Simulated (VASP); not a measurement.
# Lattice of GeRh across functionals and dispersion corrections, part 2 of 3

Wanted: equilibrium cells of GeRh at many levels, with their cost. The start is a computed cell from the Materials Project.

VASP 6.6.1, plane waves and PAW; the level of theory is named at each step.

So far. Step 2 (Relaxation with LDA): It ends with a largest force of 0.001 eV/Å and a pressure of -0.04 GPa. The conventional cell has a = 4.814 Å.

**3. Relaxation with PBEsol**

This step: PBEsol; plane waves and PAW (Ge_d, Rh_pv) (VASP 6.6.1).

PBEsol restores the gradient expansion of exchange and is tuned for the cells of solids.

Contents of INCAR:

```
SYSTEM = GeRh
PREC = Accurate
ENCUT = 520
EDIFF = 1E-06
NELM = 100
ISMEAR = -1
SIGMA = 0.05
LREAL = .FALSE.
ALGO = Normal
GGA = PS
NBANDS = 71
LASPH = .TRUE.
LORBIT = 11
LWAVE = .FALSE.
LCHARG = .FALSE.
KPAR = 8
IBRION = 2
NSW = 60
ISIF = 3
EDIFFG = -0.01
```

Contents of POSCAR:

```
GeRh
1.0
    4.9083890300      0.0000000000      0.0000000000
    0.0000000000      4.9083890300      0.0000000000
    0.0000000000      0.0000000000      4.9083890300
Ge Rh
4 4
Direct
    0.1662818700      0.3337181300      0.6662818700
    0.3337181300      0.6662818700      0.1662818700
    0.6662818700      0.1662818700      0.3337181300
    0.8337181300      0.8337181300      0.8337181300
    0.8822094400      0.6177905600      0.3822094400
    0.6177905600      0.3822094400      0.8822094400
    0.3822094400      0.8822094400      0.6177905600
    0.1177905600      0.1177905600      0.1177905600
```

Contents of KPOINTS:

```
Automatic mesh
0
Gamma
6 6 6
0 0 0
```

PAW data sets: Ge_d and Rh_pv (PBE family, release 64).

The run is started by

```console
mpirun -np 8 vasp_std
```

Log:

```text
[banner, memory and clock lines left out]
running    8 mpi-ranks, on    1 nodes
 distrk:  each k-point on    1 cores,    8 groups
 distr:  one band on    1 cores,    1 groups

 POSCAR found type information on POSCAR GeRh
 POSCAR found :  2 types and       8 ions
 [... a notice as in an earlier step ...]

 [... a notice as in an earlier step ...]

 LDA part: xc-table for (Slater+PW92), standard interpolation
 POSCAR, INCAR and KPOINTS ok, starting setup
 FFT: planning ... GRIDC
 FFT: planning ... GRID_SOFT
 FFT: planning ... GRID
 WAVECAR not read
 entering main loop
       N       E                     dE             d eps       ncg     rms          rms(c)
DAV:   1     0.178131785941E+04    0.17813E+04   -0.55214E+04  4830   0.431E+03
DAV:   2     0.246182825367E+03   -0.15351E+04   -0.14769E+04  3408   0.119E+03
DAV:   3    -0.364621911003E+02   -0.28265E+03   -0.27075E+03  3506   0.286E+02
DAV:   4    -0.578217455385E+02   -0.21360E+02   -0.20858E+02  3984   0.840E+01
DAV:   5    -0.584609177216E+02   -0.63917E+00   -0.63837E+00  3722   0.165E+01    0.212E+01
DAV:   6    -0.571023481369E+02    0.13586E+01   -0.67614E+00  3930   0.141E+01    0.710E+00
DAV:   7    -0.567677835899E+02    0.33456E+00   -0.11578E+00  4186   0.832E+00    0.564E+00
DAV:   8    -0.566666827411E+02    0.10110E+00   -0.38879E-01  3879   0.341E+00    0.616E-01
DAV:   9    -0.566657748417E+02    0.90790E-03   -0.32167E-02  4418   0.154E+00    0.359E-01
DAV:  10    -0.566650127350E+02    0.76211E-03   -0.41032E-03  4467   0.552E-01    0.894E-02
DAV:  11    -0.566649831234E+02    0.29612E-04   -0.43682E-04  3673   0.153E-01    0.382E-02
DAV:  12    -0.566649904887E+02   -0.73653E-05   -0.27954E-05  4361   0.388E-02    0.836E-03
DAV:  13    -0.566649903442E+02    0.14448E-06   -0.25178E-06  2625   0.141E-02
   1 F= -.56664990E+02 E0= -.56659600E+02  d E =-.566650E+02
 curvature:   0.00 expect dE= 0.000E+00 dE for cont linesearch  0.000E+00
 trial: gam= 0.00000 g(F)=  0.244E-02 g(S)=  0.727E-01 ort = 0.000E+00 (trialstep = 0.100E+01)
 search vector abs. value=  0.752E-01
 bond charge predicted
       N       E                     dE             d eps       ncg     rms          rms(c)
DAV:   1    -0.594733994189E+02   -0.28084E+01   -0.41145E+01  4150   0.514E+01    0.138E+01
DAV:   2    -0.571898606555E+02    0.22835E+01   -0.11154E+01  3527   0.208E+01    0.463E+00
DAV:   3    -0.567567458626E+02    0.43311E+00   -0.95891E-01  4064   0.830E+00    0.203E+00
DAV:   4    -0.566558054238E+02    0.10094E+00   -0.27221E-01  4380   0.369E+00    0.758E-01
DAV:   5    -0.566508803024E+02    0.49251E-02   -0.28503E-02  4029   0.163E+00    0.454E-01
DAV:   6    -0.566497954828E+02    0.10848E-02   -0.48510E-03  3680   0.517E-01    0.966E-02
DAV:   7    -0.566496502396E+02    0.14524E-03   -0.41082E-04  3597   0.138E-01    0.291E-02
DAV:   8    -0.566496467583E+02    0.34814E-05   -0.22589E-05  4118   0.311E-02    0.940E-03
DAV:   9    -0.566496451863E+02    0.15720E-05   -0.16170E-06  2532   0.882E-03    0.160E-03
DAV:  10    -0.566496455785E+02   -0.39223E-06   -0.58595E-07  1921   0.823E-03
   2 F= -.56649646E+02 E0= -.56644650E+02  d E =0.153448E-01
[... from here on, the cycles between the ionic steps are left out ...]
   3 F= -.56680871E+02 E0= -.56675658E+02  d E =-.158803E-01
   4 F= -.56689633E+02 E0= -.56684422E+02  d E =-.876228E-02
   5 F= -.56709147E+02 E0= -.56703904E+02  d E =-.282765E-01
   6 F= -.56721864E+02 E0= -.56716402E+02  d E =-.409932E-01
   7 F= -.56716450E+02 E0= -.56710441E+02  d E =0.541422E-02
   8 F= -.56725129E+02 E0= -.56719471E+02  d E =-.326489E-02
   9 F= -.56724008E+02 E0= -.56718143E+02  d E =0.112099E-02
 trial-energy change:    0.001121  1 .order    0.000272   -0.008334    0.008878
 step:   0.4970(harm=  0.5834)  dis= 0.00358  next Energy=   -56.726788 (dE=-0.166E-02)
 bond charge predicted
       N       E                     dE             d eps       ncg     rms          rms(c)
DAV:   1    -0.567317990785E+02   -0.77905E-02   -0.33715E+00  4446   0.165E+01    0.147E+00
DAV:   2    -0.567327897837E+02   -0.99071E-03   -0.42697E-01  3781   0.399E+00    0.490E-01
DAV:   3    -0.567283062062E+02    0.44836E-02   -0.14746E-02  4091   0.990E-01    0.260E-01
DAV:   4    -0.567266559330E+02    0.16503E-02   -0.51885E-03  4307   0.518E-01    0.817E-02
DAV:   5    -0.567265920613E+02    0.63872E-04   -0.52284E-04  3634   0.214E-01    0.478E-02
DAV:   6    -0.567265605707E+02    0.31491E-04   -0.73621E-05  4043   0.694E-02    0.115E-02
DAV:   7    -0.567265591773E+02    0.13934E-05   -0.47486E-06  2726   0.157E-02    0.360E-03
DAV:   8    -0.567265591301E+02    0.47192E-07   -0.66985E-07  1851   0.800E-03
  10 F= -.56726559E+02 E0= -.56720818E+02  d E =-.143035E-02
 curvature:  -0.87 expect dE=-0.957E-04 dE for cont linesearch -0.715E-05
 trial: gam=-0.09522 g(F)=  0.363E-06 g(S)=  0.110E-03 ort = 0.416E-03 (trialstep = 0.106E+01)
 search vector abs. value=  0.221E-03
 reached required accuracy - stopping structural energy minimisation
```

The job ended after 2 min (8 MPI ranks of Intel Xeon 6975P-C (Granite Rapids), shared host; peak memory 3 GiB; 16 min of CPU time).

From OUTCAR (step 3):

```text
 Found     24 irreducible k-points:

   NELECT =     116.0000    total number of electrons

 E-fermi :  10.6570

 k-point     1 :       0.0000    0.0000    0.0000
  band No.  band energies     occupation
    ...
     55       9.4788      2.00000
     56       9.4788      2.00000
     57      10.4438      1.97226
     58      10.4438      1.97226
     59      10.4438      1.97226
     60      12.5433      0.00000
     61      12.5433      0.00000
     62      12.5433      0.00000
     63      14.0736      0.00000
     64      14.0736      0.00000
    ...

 k-point     2 :       0.1667    0.0000    0.0000
  band No.  band energies     occupation
    ...
     54       9.3070      2.00000
     55       9.4105      2.00000
     56       9.8296      2.00000
     57      10.2027      1.99977
     58      10.3522      1.99550
     59      11.0752      0.00047
     60      12.1515      0.00000
     61      12.4359      0.00000
     62      12.6892      0.00000
     63      13.3979      0.00000
    ...

  Total       -0.0780499     -0.0780499     -0.0780499     -0.0000000     -0.0000000      0.0000000
  in kB       -1.0979370     -1.0979370     -1.0979370     -0.0000000     -0.0000000      0.0000000
  external PRESSURE =      -1.0979370 kB  Pullay stress =       0.0000000 kB

  energy-cutoff  :      520.00
  volume of cell :      113.90
      direct lattice vectors                 reciprocal lattice vectors
     4.847322391  0.000000000 -0.000000000     0.206299462 -0.000000000  0.000000000
     0.000000000  4.847322391  0.000000000    -0.000000000  0.206299462 -0.000000000
     0.000000000  0.000000000  4.847322391     0.000000000 -0.000000000  0.206299462

 POSITION                                       TOTAL-FORCE (eV/Angst)
 -----------------------------------------------------------------------------------
      0.78400      1.63966      3.20766         0.000083     -0.000083      0.000083
      1.63966      3.20766      0.78400        -0.000083      0.000083      0.000083
      3.20766      0.78400      1.63966         0.000083      0.000083     -0.000083
      4.06333      4.06333      4.06333        -0.000083     -0.000083     -0.000083
      4.21209      3.05890      1.78843         0.000788     -0.000788      0.000788
      3.05890      1.78843      4.21209        -0.000788      0.000788      0.000788
      1.78843      4.21209      3.05890         0.000788      0.000788     -0.000788
      0.63523      0.63523      0.63523        -0.000788     -0.000788     -0.000788
 -----------------------------------------------------------------------------------
    total drift:                               -0.000001     -0.000000     -0.000000

  FREE ENERGIE OF THE ION-ELECTRON SYSTEM (eV)
  ---------------------------------------------------
  free  energy   TOTEN  =       -56.7265591301 eV

  energy  without entropy=      -56.7150775152  energy(sigma->0) =      -56.72081832

 total charge
# of ion       s       p       d       tot
------------------------------------------
    1        1.110   1.168  10.119  12.397
    2        1.110   1.168  10.119  12.397
    3        1.110   1.168  10.119  12.397
    4        1.110   1.168  10.119  12.397
    5        0.320   6.286   7.335  13.941
    6        0.320   6.286   7.335  13.941
    7        0.320   6.286   7.335  13.941
    8        0.320   6.286   7.335  13.941
--------------------------------------------------
tot          5.718  29.817  69.818 105.353

[... 9 parts as in an earlier step ...]

[... 5 further parts left out ...]
```

CONTCAR:

```
GeRh
   1.00000000000000
     4.8473223913854255    0.0000000000000000   -0.0000000000000000
     0.0000000000000000    4.8473223913854255    0.0000000000000000
     0.0000000000000000    0.0000000000000000    4.8473223913854255
  Ge              Rh
     4     4
Direct
     0.1617379964604630    0.3382620035395369    0.6617379964604628
     0.3382620035395369    0.6617379964604628    0.1617379964604630
     0.6617379964604628    0.1617379964604630    0.3382620035395369
     0.8382620035395372    0.8382620035395372    0.8382620035395372
     0.8689515441817858    0.6310484558182142    0.3689515441817858
     0.6310484558182142    0.3689515441817858    0.8689515441817858
     0.3689515441817858    0.8689515441817858    0.6310484558182142
     0.1310484558182142    0.1310484558182142    0.1310484558182142
```

The PAW data sets were made with PBE, which is usual practice but a small mismatch for other functionals.

Relaxation path:

```csv
step,energy less that of the first step (eV),largest force (eV/Å),pressure (GPa),volume (Å³)
1,0.0000,0.0975,-2.72,118.25
2,0.0153,0.3713,4.51,114.02
3,-0.0159,0.2090,0.13,116.47
4,-0.0246,0.1873,0.07,116.20
5,-0.0442,0.1361,0.12,115.40
6,-0.0569,0.1527,0.45,113.82
7,-0.0515,0.0874,-2.25,114.97
8,-0.0601,0.0805,-0.83,114.24
9,-0.0590,0.1131,0.61,113.40
10,-0.0616,0.0014,-0.11,113.90
```

```csv
"conventional cell, symmetrised",before,after,change
a (Å),4.908,4.847,-1.2 %
b (Å),4.908,4.847,-1.2 %
c (Å),4.908,4.847,-1.2 %
volume (Å³/atom),14.78,14.24,-3.7 %
```

The atoms that moved most (Å, as changes of fractional coordinates times the final cell):

```csv
atom,dx,dy,dz,length
Rh6,0.064,-0.064,-0.064,0.111
Rh5,-0.064,0.064,-0.064,0.111
Rh7,-0.064,-0.064,0.064,0.111
Rh8,0.064,0.064,0.064,0.111
Ge2,0.022,-0.022,-0.022,0.038
Ge1,-0.022,0.022,-0.022,0.038
Ge3,-0.022,-0.022,0.022,0.038
Ge4,0.022,0.022,0.022,0.038
```

The relaxed structure:

```
Ge Rh
1.0
     4.84732    0.00000    0.00000
     0.00000    4.84732    0.00000
     0.00000    0.00000    4.84732
Ge Rh
4 4
Direct
  0.16174 0.33826 0.66174
  0.33826 0.66174 0.16174
  0.66174 0.16174 0.33826
  0.83826 0.83826 0.83826
  0.86895 0.63105 0.36895
  0.63105 0.36895 0.86895
  0.36895 0.86895 0.63105
  0.13105 0.13105 0.13105
```

This step gave:

```
free energy (TOTEN)             : -56.7266 eV
energy at zero smearing         : -56.7208 eV
Fermi energy                    : 10.66 eV
pressure                        : -0.1098 GPa
SCF cycles over all ionic steps : 87
```

It ends at 14.24 Å³/atom, -3.7 % from the start, with -0.11 GPa left. The conventional cell has a = 4.847 Å.

**4. Relaxation with r2SCAN**

This step: r2SCAN; plane waves and PAW (Ge_d, Rh_pv) (VASP 6.6.1).

r2SCAN adds the kinetic-energy density, costs more than a GGA and is run with LASPH.

INCAR, as its differences from that of step 3:

```diff
@@ -9,5 +9,5 @@
 ALGO = Normal
-GGA = PS
+METAGGA = R2SCAN
+LASPH = .TRUE.
 NBANDS = 71
-LASPH = .TRUE.
 LORBIT = 11
```

POSCAR is that of step 3.

KPOINTS is that of step 3.

The run is started by

```console
mpirun -np 8 vasp_std
```

Log:

```text
[banner, memory and clock lines left out]
running    8 mpi-ranks, on    1 nodes
[...]
[... a notice as in an earlier step ...]

 [... a notice as in an earlier step ...]

 LDA part: xc-table for (None), standard interpolation
 POSCAR, INCAR and KPOINTS ok, starting setup
[...]
entering main loop
       N       E                     dE             d eps       ncg     rms          rms(c)
DAV:   1     0.171256306201E+04    0.17126E+04   -0.56608E+04  4854   0.443E+03
DAV:   2     0.133530320726E+03   -0.15790E+04   -0.15189E+04  3408   0.123E+03
DAV:   3    -0.157577922912E+03   -0.29111E+03   -0.27871E+03  3500   0.294E+02
DAV:   4    -0.179367887409E+03   -0.21790E+02   -0.21344E+02  3985   0.862E+01
[...]
DAV:  14    -0.155998258364E+03   -0.26991E-05   -0.13862E-06  2262   0.110E-02    0.125E-03
DAV:  15    -0.155998257325E+03    0.10392E-05   -0.57469E-07  1907   0.456E-03    0.792E-04
DAV:  16    -0.155998257258E+03    0.67073E-07   -0.95766E-08  1823   0.242E-03
   1 F= -.15599826E+03 E0= -.15599335E+03  d E =-.155998E+03
[... from here on, the cycles between the ionic steps are left out ...]
   2 F= -.15599830E+03 E0= -.15599342E+03  d E =-.405978E-04
   3 F= -.15599834E+03 E0= -.15599345E+03  d E =-.823585E-04
   4 F= -.15599833E+03 E0= -.15599345E+03  d E =-.767958E-04
   5 F= -.15599834E+03 E0= -.15599345E+03  d E =-.818234E-04
   6 F= -.15599834E+03 E0= -.15599345E+03  d E =-.845252E-04
   7 F= -.15599834E+03 E0= -.15599345E+03  d E =-.856775E-04
   8 F= -.15599834E+03 E0= -.15599345E+03  d E =-.867011E-04
   9 F= -.15599832E+03 E0= -.15599343E+03  d E =0.218277E-04
  10 F= -.15599836E+03 E0= -.15599347E+03  d E =-.174260E-04
[...]
reached required accuracy - stopping structural energy minimisation
```

It took 4 min on 8 MPI ranks; peak memory 3.1 GiB; 32 min of CPU time.

OUTCAR, selected parts (step 4):

```text
  Total        0.0029939      0.0029939      0.0029939     -0.0000000     -0.0000000      0.0000000
  in kB        0.0405877      0.0405877      0.0405877     -0.0000000     -0.0000000      0.0000000
  external PRESSURE =       0.0405877 kB  Pullay stress =       0.0000000 kB

 POSITION                                       TOTAL-FORCE (eV/Angst)
 -----------------------------------------------------------------------------------
      0.81559      1.63811      3.26928        -0.003938      0.003938     -0.003938
      1.63811      3.26928      0.81559         0.003938     -0.003938     -0.003938
      3.26928      0.81559      1.63811        -0.003938     -0.003938      0.003938
      4.09180      4.09180      4.09180         0.003938      0.003938      0.003938
      4.32969      3.03139      1.87600         0.003869     -0.003869      0.003869
      3.03139      1.87600      4.32969        -0.003869      0.003869      0.003869
      1.87600      4.32969      3.03139         0.003869      0.003869     -0.003869
      0.57770      0.57770      0.57770        -0.003869     -0.003869     -0.003869
 -----------------------------------------------------------------------------------
    total drift:                               -0.000001     -0.000000      0.000000

  FREE ENERGIE OF THE ION-ELECTRON SYSTEM (eV)
  ---------------------------------------------------
  free  energy   TOTEN  =      -155.9983613848 eV

  energy  without entropy=     -155.9885764484  energy(sigma->0) =     -155.99346892

[... 2 parts as in an earlier step ...]

[... 2 further parts left out ...]
[key lines of the parts left out:]
E-fermi :  10.0527
```

Little changed from the start: no atom moved by 0.005 Å and no cell edge by 0.1 %.

It ends at 14.77 Å³/atom, -0.1 % from the start, with 0.00 GPa left. The conventional cell has a = 4.907 Å.

(Continued in part 3 of 3.)

[Lines on the potential files, build, host, timing and source positions are cut from VASP's logs without a mark.]

[Logs are printed without paths, hosts, clocks, repeated set-up lines and the standing remarks that a program may print on its own settings, such as how far it seeks lower states.]

[Hosts, paths, dates, database ids (printed as entryN), source tags and the programs' standing remarks are cut or masked in the printed files.]

[A measured line is paired with the nearest computed mode of its activity, which favours agreement.]

[In band tables of VASP the shares of atoms and orbitals are scaled to a sum of 1 inside the atoms' spheres.]
